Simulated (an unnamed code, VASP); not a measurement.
## HfO2 in two plane-wave programs

Wanted: the spread between two codes on one cell, functional and k mesh. The cell is taken from a series of runs on this material, whose earlier steps may have relaxed, scaled, displaced or heated it; both programs get it as it stands.

Program: the unnamed code. Level of theory: plane waves, with VASP 6.6.1 beside it; PBE0 form with 20 % exact exchange. Results are calculated unless marked as measured.

In doubt: the hybrid run may have settled on a false gap or state (step 2), so the values of those runs are not to be relied on.

### 1. The structure

The cell holds 96 atoms: 32 Hf and 64 O. Its edges and angles: a = 10.191 Å, b = 10.354 Å, c = 10.541 Å, α = 90.0°, β = 99.6°, γ = 90.0°. It derives from HfO2 (HfO2 (P2_1/c)). Nearest the centre at fractional (0.536, 0.581, 0.420): O88 at 0.01 Å, Hf2 at 2.04 Å, Hf25 at 2.04 Å, Hf32 at 2.13 Å, O91 at 2.53 Å, O46 at 2.57 Å, O93 at 2.79 Å, O85 at 2.79 Å. The cell carries charge +1.

### 2. The unnamed code: single point, PBE0 form with 20 % exact exchange

The unnamed code runs on its default PAW (the set named soft_2) files.

A single point takes one fixed geometry, so differences don't come from the geometry; what else differs is listed under the comparison.

input.yaml

```yaml
crystal:
  lattice:
    - [10.19133002, 0.0, -0.00380785]
    - [0.0, 10.35404657, 0.0]
    - [-1.7567397, 0.0, 10.39395735]
  atoms:
    - { symbol: Hf, position: [0.138261, 0.229222, 0.353867] }
    - { symbol: Hf, position: [0.361739, 0.479222, 0.396133] }
    - { symbol: Hf, position: [0.361739, 0.270778, 0.146133] }
[... 3 atom lines left out ...]
    - { symbol: O, position: [0.276272, 0.129064, 0.009887] }
[... 1 atom line left out ...]
    - { symbol: O, position: [0.036077, 0.168961, 0.170305] }
    - { symbol: O, position: [0.463923, 0.418961, 0.079695] }
    - { symbol: O, position: [0.463923, 0.331039, 0.329695] }
    - { symbol: O, position: [0.036077, 0.081039, 0.420305] }
[... 2 atom lines left out ...]
    - { symbol: Hf, position: [0.361739, 0.270778, 0.646133] }
    - { symbol: Hf, position: [0.138261, 0.020778, 0.603867] }
    - { symbol: O, position: [0.223728, 0.370936, 0.990113] }
    - { symbol: O, position: [0.276272, 0.120936, 0.759887] }
[... 4 atom lines left out ...]
    - { symbol: O, position: [0.463923, 0.331039, 0.829695] }
    - { symbol: O, position: [0.036077, 0.081039, 0.920305] }
    - { symbol: Hf, position: [0.138261, 0.729222, 0.353867] }
[... 2 atom lines left out ...]
    - { symbol: Hf, position: [0.138261, 0.520778, 0.103867] }
    - { symbol: O, position: [0.223728, 0.870936, 0.490113] }
[... 1 atom line left out ...]
    - { symbol: O, position: [0.276272, 0.629064, 0.009887] }
    - { symbol: O, position: [0.223728, 0.879064, 0.240113] }
    - { symbol: O, position: [0.036077, 0.668961, 0.170305] }
[... 2 atom lines left out ...]
    - { symbol: O, position: [0.036077, 0.581039, 0.420305] }
[... 1 atom line left out ...]
    - { symbol: Hf, position: [0.361739, 0.979222, 0.896133] }
    - { symbol: Hf, position: [0.361739, 0.770778, 0.646133] }
[... 6 atom lines left out ...]
    - { symbol: O, position: [0.463923, 0.918961, 0.579695] }
[... 2 atom lines left out ...]
    - { symbol: Hf, position: [0.638261, 0.229222, 0.353867] }
    - { symbol: Hf, position: [0.861739, 0.479222, 0.396133] }
    - { symbol: Hf, position: [0.861739, 0.270778, 0.146133] }
    - { symbol: Hf, position: [0.638261, 0.020778, 0.103867] }
[... 1 atom line left out ...]
    - { symbol: O, position: [0.776272, 0.120936, 0.259887] }
    - { symbol: O, position: [0.776272, 0.129064, 0.009887] }
[... 2 atom lines left out ...]
    - { symbol: O, position: [0.963923, 0.418961, 0.079695] }
    - { symbol: O, position: [0.963923, 0.331039, 0.329695] }
[... 2 atom lines left out ...]
    - { symbol: Hf, position: [0.861739, 0.479222, 0.896133] }
[... 2 atom lines left out ...]
    - { symbol: O, position: [0.723728, 0.370936, 0.990113] }
[... 2 atom lines left out ...]
    - { symbol: O, position: [0.723728, 0.379064, 0.740113] }
[... 7 atom lines left out ...]
    - { symbol: Hf, position: [0.638261, 0.520778, 0.103867] }
[... 1 atom line left out ...]
    - { symbol: O, position: [0.776272, 0.620936, 0.259887] }
[... 2 atom lines left out ...]
    - { symbol: O, position: [0.536077, 0.668961, 0.170305] }
    - { symbol: O, position: [0.963923, 0.918961, 0.079695] }
[... 1 atom line left out ...]
    - { symbol: O, position: [0.536077, 0.581039, 0.420305] }
    - { symbol: Hf, position: [0.638261, 0.729222, 0.853867] }
[... 2 atom lines left out ...]
    - { symbol: Hf, position: [0.638261, 0.520778, 0.603867] }
[... 1 atom line left out ...]
    - { symbol: O, position: [0.776272, 0.620936, 0.759887] }
    - { symbol: O, position: [0.776272, 0.629064, 0.509887] }
    - { symbol: O, position: [0.723728, 0.879064, 0.740113] }
    - { symbol: O, position: [0.536077, 0.668961, 0.670305] }
[... 2 atom lines left out ...]
    - { symbol: O, position: [0.536077, 0.581039, 0.920305] }
  host:
    repeats: [2, 2, 2]
    atoms:
      - { symbol: Hf, position: [0.277146, 0.457045, 0.708178] }
      - { symbol: Hf, position: [0.722854, 0.957045, 0.791822] }
      # ... 10 more atoms of the perfect host
total_charge: 1
basis:
  ecutwfc: 420
  xc_grid: 2
hamiltonian:
  xc: { preset: pbe0, exx: 0.2 }
kpoints:
  mp_grid: { grid: [1, 1, 1] }
magnetization:
  spin_polarized: true
  initial_magnetization: 1
  spin_locking: { lock_magnetization: hard }
scf:
  occupations: { method: fermi_dirac, width: 0.01 }
  max_iter: 100
  lower_state_search: "off"
output:
  forces: true
  charged_corrections:
    epsilon: [[5.04, 0.0, 0.14], [0.0, 5.06, 0.0], [0.14, 0.0, 4.75]]
    static_epsilon: [[20.63, 0.0, 1.36], [0.0, 18.82, 0.0], [1.36, 0.0, 15.26]]
    defect_position: [0.535615, 0.581335, 0.420444]
  eigenvalues: true
  eigenstates: { localisation: true }
  populations: true
  efg: {}
  write_density: true
  write_potential: true
  volumetric_format: npy
checkpoint:
  write: "../qp1_M1_ideal.hyb2.run"
  compress: false
  write_wavefunctions: true
  write_every: 100000
```

Run with:

```sh
dft run input.yaml --threads 10 --pin off --max-ram 65945MiB --backend cuda --events-out ev --progress --plain --runs-dir out
```

Numbers of over 12 decimals in the logs are rounded to 6 here.

The log of the run:

```text
Hf: output.efg is read without spin–orbit coupling, which moves field gradients at and beside such atoms by some per cent and up to a factor of two; PAW files take it under magnetization.noncollinear and magnetization.spin_orbit
Engine: dft, x86_64-unknown-linux-gnu
Pseudopotentials: kind: paw
Pseudopotential: Hf, paw, valence charge 26, recommended cutoff 420 eV (normal), Hf.paw
Pseudopotential: O, paw, valence charge 6, recommended cutoff 420 eV (normal), O.paw
Functional definition: unnamed
  parameter a_1 = 0.2
  exchange = (1 - a_1)*pbe_x + a_1*exact_x
  correlation = pbe_c
device memory: the entry about to start is reckoned to put 7.5 GiB on a device that reports 78.6 GiB free
GPU FFT provider: cuFFT
GPU libraries: cuBLAS 13.8.2, cuFFT 12.4.0, cuSOLVER 12.3.4
Crystal: 96 atoms, lattice volume = 1096.717 Å³
Basis set: ecut = 420 eV, 21483 PW (Γ), exchange–correlation on 144×144×144 points (8 copies of the dense FFT grid, shifted against one another)
Bands: 730, of which v1, the nominal top of the filled ones, is band 608 counted from 1 (607 counted from 0)
Symmetry: 32 space group operations
Space group: P21/c (ITA 14), of the structure as read, at distance tolerance 1.0e-4 Å
Magnetic group: BNS 14.75 (UNI 82), of the structure as read, at distance tolerance 1.0e-4 Å
k-points: 1
Non-local potential: Hf, projectors of the file, l = 0: 3, l = 1: 2, l = 2: 2, l = 3: 3
Non-local potential: O, projectors of the file, l = 0: 2, l = 1: 2, l = 2: 1
PAW form: soft (Blöchl's): semilocal exchange-correlation on the pseudo side does not see the compensation charge
PAW frozen core: Hf, regenerated for the run's functional, and the local potential with it (the file was generated under x = pbe(κ = 0.804, μ = 0.219515), c = pbe(β = 0.066725))
PAW frozen core: O, regenerated for the run's functional, and the local potential with it (the file was generated under x = pbe(κ = 0.804, μ = 0.219515), c = pbe(β = 0.066725))
PAW one-centre angular grid: Hf, 590 points (default); XC on 64 Gauss nodes
PAW one-centre angular grid: O, 110 points (default); XC on 64 Gauss nodes
Initial density: superposition of atomic densities (chi_scale 0.1, normalization cell, long waves kept (reshape's long-wave potential 0.02 eV rms))
Starting moments: Σ|m| = 1 μB on 96 of 96 sites
Initial wavefunctions: pseudopotential atomic-orbital guess
GPU buffer pool allocated for 373248 grid points (all kernels)
GPU transforms: local potential and band sums: pruned to the plane-wave sphere, on 72×72×72
Functional: x = pbe(κ = 0.804, μ = 0.219515), c = pbe(β = 0.066725), warm-up for x = 0.8 pbe(κ = 0.804, μ = 0.219515) + 0.2 exact, c = pbe(β = 0.066725)
iter 1 solved again at ethr=5.67e-3 eV; its pass at ethr=1.00e-1 eV (dr2=6.89e1 eV) is discarded
SCF iter   1: F=—  HF=-539609.165827 eV  |F-HF|=—  |Δ(HF+E_count)|=         —  Δρ=4.29e-2 (↑4.16e-2 ↓4.29e-2)  dr2=7.01e1  dr2_m=3.73e-2  M=1.000 μB ∫|m|=1.082 μB  β_m=0.30  ethr=5.67e-3  ⟨swp⟩=4.0  Hψ=7071  notcnv=0
preconditioner: auto → none  [insulator: Δε(μ)=0.108 eV  Ē_g=18.971 eV  σ=0.010 eV  W_gap=0.99  n_scr=410 (ndim 8)  ℏωp=38.0 eV  f_vac=0.007  D(μ)=0.90/eV (n_scr^D=0)]
SCF iter   2: F=—  HF=-539589.330263 eV  |F-HF|=—  |Δ(HF+E_count)|=    1.98e1  Δρ=2.37e-2 (↑2.33e-2 ↓2.37e-2)  dr2=1.82e1  dr2_m=2.08e-2  M=1.000 μB ∫|m|=1.100 μB  β_m=0.41  ethr=5.67e-3  ⟨swp⟩=4.0  Hψ=3292  notcnv=0
SCF iter   3: F=—  HF=-539586.293874 eV  |F-HF|=—  |Δ(HF+E_count)|=    3.04e0  Δρ=1.07e-2 (↑1.03e-2 ↓1.07e-2)  dr2=1.90e0  dr2_m=5.89e-3  M=1.000 μB ∫|m|=1.151 μB  β_m=0.44  ethr=1.49e-3  ⟨swp⟩=5.0  Hψ=4079  notcnv=0
SCF iter   4: F=—  HF=-539586.809252 eV  |F-HF|=—  |Δ(HF+E_count)|=   5.15e-1  Δρ=4.01e-3 (↑4.01e-3 ↓3.91e-3)  dr2=3.24e-1  dr2_m=1.52e-3  M=1.000 μB ∫|m|=1.179 μB  β_m=0.57  ethr=1.57e-4  ⟨swp⟩=20.0  Hψ=3930  notcnv=4  defer=4
SCF iter   5: F=—  HF=-539587.006786 eV  |F-HF|=—  |Δ(HF+E_count)|=   1.98e-1  Δρ=2.34e-3 (↑2.10e-3 ↓2.34e-3)  dr2=1.61e-1  dr2_m=3.49e-4  M=1.000 μB ∫|m|=1.209 μB  β_m=0.56  ethr=2.67e-5  ⟨swp⟩=20.0  Hψ=4038  notcnv=2
SCF iter   6: F=—  HF=-539587.009731 eV  |F-HF|=—  |Δ(HF+E_count)|=   2.95e-3  Δρ=1.18e-3 (↑1.18e-3 ↓1.14e-3)  dr2=5.70e-2  dr2_m=2.98e-5  M=1.000 μB ∫|m|=1.221 μB  β_m=0.45  ethr=1.33e-5  ⟨swp⟩=5.0  Hψ=4074  notcnv=0
iter 7 solved again at ethr=8.07e-8 eV; its pass at ethr=4.69e-6 eV (dr2=9.81e-4 eV) is discarded
SCF iter   7: F=—  HF=-539586.996198 eV  |F-HF|=—  |Δ(HF+E_count)|=   1.35e-2  Δρ=1.98e-4 (↑1.98e-4 ↓1.59e-4)  dr2=8.36e-4  dr2_m=2.33e-5  M=1.000 μB ∫|m|=1.225 μB  β_m=0.60  ethr=8.07e-8  ⟨swp⟩=9.0  Hψ=7300  notcnv=0  defer=15
[...]
--- Löwdin populations: 96 sites ---
  site symbol       q [e]    m [muB]
     0     Hf     24.4563    -0.0073
     1     Hf     24.4563    -0.0073
     2     Hf     24.4563    -0.0073
     3     Hf     24.4563    -0.0073
     4      O      6.7307     0.0004
     5      O      6.7307     0.0004
     6      O      6.7307     0.0004
     7      O      6.7307     0.0004
     8      O      6.6800     0.0386
     9      O      6.6800     0.0386
    10      O      6.6800     0.0386
    11      O      6.6800     0.0386
    12     Hf     24.4563    -0.0073
    13     Hf     24.4563    -0.0073
    14     Hf     24.4563    -0.0073
    15     Hf     24.4563    -0.0073
    16      O      6.7307     0.0004
    17      O      6.7307     0.0004
    18      O      6.7307     0.0004
    19      O      6.7307     0.0004
    20      O      6.6800     0.0386
    21      O      6.6800     0.0386
    22      O      6.6800     0.0386
    23      O      6.6800     0.0386
[...]
88      O      6.7307     0.0004
    89      O      6.7307     0.0004
    90      O      6.7307     0.0004
    91      O      6.7307     0.0004
    92      O      6.6800     0.0386
    93      O      6.6800     0.0386
    94      O      6.6800     0.0386
    95      O      6.6800     0.0386
  spilling = 0.002678 (of n_electrons = 1215.000000)
```

The job ended after 24 s (1 × NVIDIA H100 80GB HBM3 with 10 threads of AMD EPYC 7R13 (Zen 3), shared host; peak memory 2.7 GiB).

In the SCF lines HF is the Harris–Foulkes energy and dr2 the Hartree energy of the density residual, in eV; the loop may stop once dr2 is under the threshold and the program's other checks hold. Hψ counts applications of the Hamiltonian.

### 3. VASP: single point, PBE0 form with 20 % exact exchange

The same cell, functional, mesh and smearing now go to VASP, with its own data sets.

Lines of VASP's logs that name or quote its potential files are left out.

The run reads the wave functions of an earlier VASP run, which isn't shown here.

INCAR

```
SYSTEM = HfO2
PREC = Accurate
ENCUT = 520
EDIFF = 1E-06
NELM = 100
ISMEAR = -1
SIGMA = 0.01
LREAL = Auto
ALGO = Normal
LHFCALC = .TRUE.
AEXX = 0.2
GGA = PE
LASPH = .TRUE.
NELECT = 703
NBANDS = 418
ISPIN = 2
MAGMOM = -0 -0 -0 -0 -0 -0 -0 -0 -0 -0 -0 -0 -0 -0 -0 -0 -0 -0 -0 -0 -0 -0 -0 -0 -0 -0 -0 -0 -0 -0 -0 -0 0 0 0 0 0.03 0.03 0.03 0.03 0 0 0 0 0.03 0.03 0.03 0.03 0 0 0 0 0.03 0.03 0.03 0.03 0 0 0 0 0.03 0.03 0.03 0.03 0 0 0 0 0.03 0.03 0.03 0.03 0 0 0 0 0.03 0.03 0.03 0.03 0 0 0 0 0.03 0.03 0.03 0.03 0 0 0 0 0.03 0.03 0.03 0.03
LMAXMIX = 4
PRECFOCK = Fast
LORBIT = 11
LWAVE = .FALSE.
LCHARG = .FALSE.
ISIF = 2
NUPDOWN = 1
```

POSCAR

```
HfO2
1.0
   10.1913300202      0.0000000000     -0.0038078473
    0.0000000000     10.3540465653      0.0000000000
   -1.7567397047      0.0000000000     10.3939573513
Hf O
32 64
Direct
    0.1382613531      0.2292223947      0.3538669332
    0.3617386469      0.4792223947      0.3961330668
    0.3617386469      0.2707776053      0.1461330668
[... 3 atom lines left out ...]
    0.3617386469      0.2707776053      0.6461330668
[... 1 atom line left out ...]
    0.1382613531      0.7292223947      0.3538669332
    0.3617386469      0.9792223947      0.3961330668
    0.3617386469      0.7707776053      0.1461330668
    0.1382613531      0.5207776053      0.1038669332
[... 2 atom lines left out ...]
    0.3617386469      0.7707776053      0.6461330668
    0.1382613531      0.5207776053      0.6038669332
    0.6382613531      0.2292223947      0.3538669332
    0.8617386469      0.4792223947      0.3961330668
[... 4 atom lines left out ...]
    0.8617386469      0.2707776053      0.6461330668
    0.6382613531      0.0207776053      0.6038669332
    0.6382613531      0.7292223947      0.3538669332
[... 2 atom lines left out ...]
    0.6382613531      0.5207776053      0.1038669332
    0.6382613531      0.7292223947      0.8538669332
[... 1 atom line left out ...]
    0.8617386469      0.7707776053      0.6461330668
    0.6382613531      0.5207776053      0.6038669332
    0.2237279061      0.3709364423      0.4901131763
[... 2 atom lines left out ...]
    0.2237279061      0.3790635577      0.2401131763
[... 1 atom line left out ...]
    0.4639228961      0.4189610732      0.0796946359
    0.4639228961      0.3310389268      0.3296946359
[... 6 atom lines left out ...]
    0.4639228961      0.4189610732      0.5796946359
[... 2 atom lines left out ...]
    0.2237279061      0.8709364423      0.4901131763
    0.2762720939      0.6209364423      0.2598868237
    0.2762720939      0.6290635577      0.0098868237
    0.2237279061      0.8790635577      0.2401131763
[... 1 atom line left out ...]
    0.4639228961      0.9189610732      0.0796946359
    0.4639228961      0.8310389268      0.3296946359
[... 2 atom lines left out ...]
    0.2762720939      0.6209364423      0.7598868237
    0.2762720939      0.6290635577      0.5098868237
[... 2 atom lines left out ...]
    0.4639228961      0.9189610732      0.5796946359
[... 2 atom lines left out ...]
    0.7237279061      0.3709364423      0.4901131763
[... 2 atom lines left out ...]
    0.7237279061      0.3790635577      0.2401131763
[... 7 atom lines left out ...]
    0.7237279061      0.3790635577      0.7401131763
[... 1 atom line left out ...]
    0.9639228961      0.4189610732      0.5796946359
[... 2 atom lines left out ...]
    0.7237279061      0.8709364423      0.4901131763
    0.7762720939      0.6209364423      0.2598868237
[... 1 atom line left out ...]
    0.7237279061      0.8790635577      0.2401131763
    0.5360771039      0.6689610732      0.1703053641
[... 2 atom lines left out ...]
    0.5360771039      0.5810389268      0.4203053641
[... 1 atom line left out ...]
    0.7762720939      0.6209364423      0.7598868237
    0.7762720939      0.6290635577      0.5098868237
    0.7237279061      0.8790635577      0.7401131763
    0.5360771039      0.6689610732      0.6703053641
[... 2 atom lines left out ...]
    0.5360771039      0.5810389268      0.9203053641
```

KPOINTS

```
Automatic mesh
0
Gamma
1 1 1
0 0 0
```

Potentials, in the order of the species: Hf_pv and O (PBE family, release 64).

Run with:

```sh
export OMP_NUM_THREADS=3
mpirun -np 1 vasp_gam
```

The log of the run:

```text
[banner, memory and clock lines left out]
running    1 mpi-ranks, on    1 nodes
[...]
Offloading initialized ...    1 GPUs detected
[...]
LDA part: xc-table for (Slater+PW92), standard interpolation
 found WAVECAR, reading the header
 POSCAR, INCAR and KPOINTS ok, starting setup
[...]
reading WAVECAR
 the WAVECAR file was read successfully
 initial charge from wavefunction
 entering main loop
       N       E                     dE             d eps       ncg     rms          rms(c)
DAV:   1    -0.118847720180E+04   -0.11885E+04   -0.16152E+01  1792   0.755E+00    0.115E+01
DAV:   2    -0.118847713527E+04    0.66530E-04   -0.84625E-01  1872   0.172E+00    0.691E+00
DAV:   3    -0.118836379833E+04    0.11334E+00   -0.31690E-01  1872   0.910E-01    0.520E+00
DAV:   4    -0.118835402721E+04    0.97711E-02   -0.57156E-02  1896   0.391E-01    0.419E+00
[...]
DAV:  13    -0.118834800410E+04   -0.23381E-05   -0.31753E-07  1048   0.112E-03    0.461E-02
DAV:  14    -0.118834800551E+04   -0.14101E-05   -0.13261E-07  1008   0.732E-04    0.273E-02
DAV:  15    -0.118834800634E+04   -0.83274E-06   -0.61801E-08   958   0.515E-04
   1 F= -.11883480E+04 E0= -.11883480E+04  d E =-.366110E-11  mag=     1.0000
```

From OUTCAR (step 3):

```text
  FREE ENERGIE OF THE ION-ELECTRON SYSTEM (eV)
  ---------------------------------------------------
  free  energy   TOTEN  =     -1188.3480063401 eV

  energy  without entropy=    -1188.3480063401  energy(sigma->0) =    -1188.34800634

 magnetization (x)
# of ion       s       p       d       tot
------------------------------------------
    1       -0.000  -0.001  -0.004  -0.005
    2       -0.000  -0.001  -0.004  -0.005
    3       -0.000  -0.001  -0.004  -0.005
    4       -0.000  -0.001  -0.004  -0.005
    5       -0.000  -0.001  -0.004  -0.005
    6       -0.000  -0.001  -0.004  -0.005
    7       -0.000  -0.001  -0.004  -0.005
    8       -0.000  -0.001  -0.004  -0.005
    9       -0.000  -0.001  -0.004  -0.005
   10       -0.000  -0.001  -0.004  -0.005
   11       -0.000  -0.001  -0.004  -0.005
   12       -0.000  -0.001  -0.004  -0.005
   13       -0.000  -0.001  -0.004  -0.005
[...]
--------------------------------------------------
tot          0.009   0.986  -0.135   0.860
```

The run ends at a pressure of -2.21 GPa, with forces up to 0.15 eV/Å.

### 4. Comparison

Known differences besides the potentials themselves: exact exchange at q = 0 is treated differently, which shows on coarse meshes; VASP keeps PBE cores, the unnamed code makes them for the functional; the cutoff is 420 eV in the unnamed code and 520 eV in VASP (PREC = Accurate, projectors in real space); VASP takes a coarser grid for exact exchange (PRECFOCK = Fast). Total energies have different zeros and are not compared.

Both answers:

| quantity | unnamed code | VASP | difference |
| --- | --- | --- | --- |
| total moment, fixed by the input (μB) | 1.00 | 1.00 | 0.00 |

Forces on 7 of the 96 atoms, those with the largest forces and the largest differences (eV/Å; atoms numbered as in POSCAR):

| atom | unnamed code x, y, z | VASP x, y, z |
| --- | --- | --- |
| Hf4 | 0.215, -0.059, 0.058 | 0.147, -0.020, -0.005 |
| Hf6 | -0.215, 0.059, -0.058 | -0.147, 0.020, 0.005 |
| Hf8 | 0.215, -0.059, 0.058 | 0.147, -0.020, -0.005 |
| Hf25 | 0.215, 0.059, 0.058 | 0.147, 0.020, -0.005 |
| Hf28 | 0.215, -0.059, 0.058 | 0.147, -0.020, -0.005 |
| Hf29 | 0.215, 0.059, 0.058 | 0.147, 0.020, -0.005 |
| Hf32 | 0.215, -0.059, 0.058 | 0.147, -0.020, -0.005 |

The forces differ by 43 meV/Å r.m.s., which is 74.9 % of the r.m.s. force of 0.057 eV/Å (both taken over all components). The cell carries a charge of +1 e against a uniform background, so its pressure also hangs on how the neutralising background is counted, and in a defect's cell a gap may be the spacing between its levels.

### 5. Outcome

```json
{
  "r.m.s. force difference (single point, PBE0 form with 20 % exact exchange)": "43 meV/Å"
}
```

In words: The r.m.s. force difference is 43 meV/Å (single point, PBE0 form with 20 % exact exchange), beyond the 12 meV/Å picked in this series as the mark of a large difference. The data sets hold unlike numbers of valence electrons (1215 in the unnamed code and 703 in VASP), so part of the differences may come from the potentials. What causes the difference of the single point, PBE0 form with 20 % exact exchange pair stays open here. How closely two codes agree says nothing of how well the functional describes the real material.

[Lines on the potential files, build, host, timing and source positions are cut from VASP's logs without a mark.]

[Logs are printed without paths, hosts, clocks, repeated set-up lines and the standing remarks that a program may print on its own settings, such as how far it seeks lower states.]

[Hosts, paths, dates, database ids (printed as entryN), source tags and the programs' standing remarks are cut or masked in the printed files.]

[VASP runs that did not converge can be left out without a line of their own.]
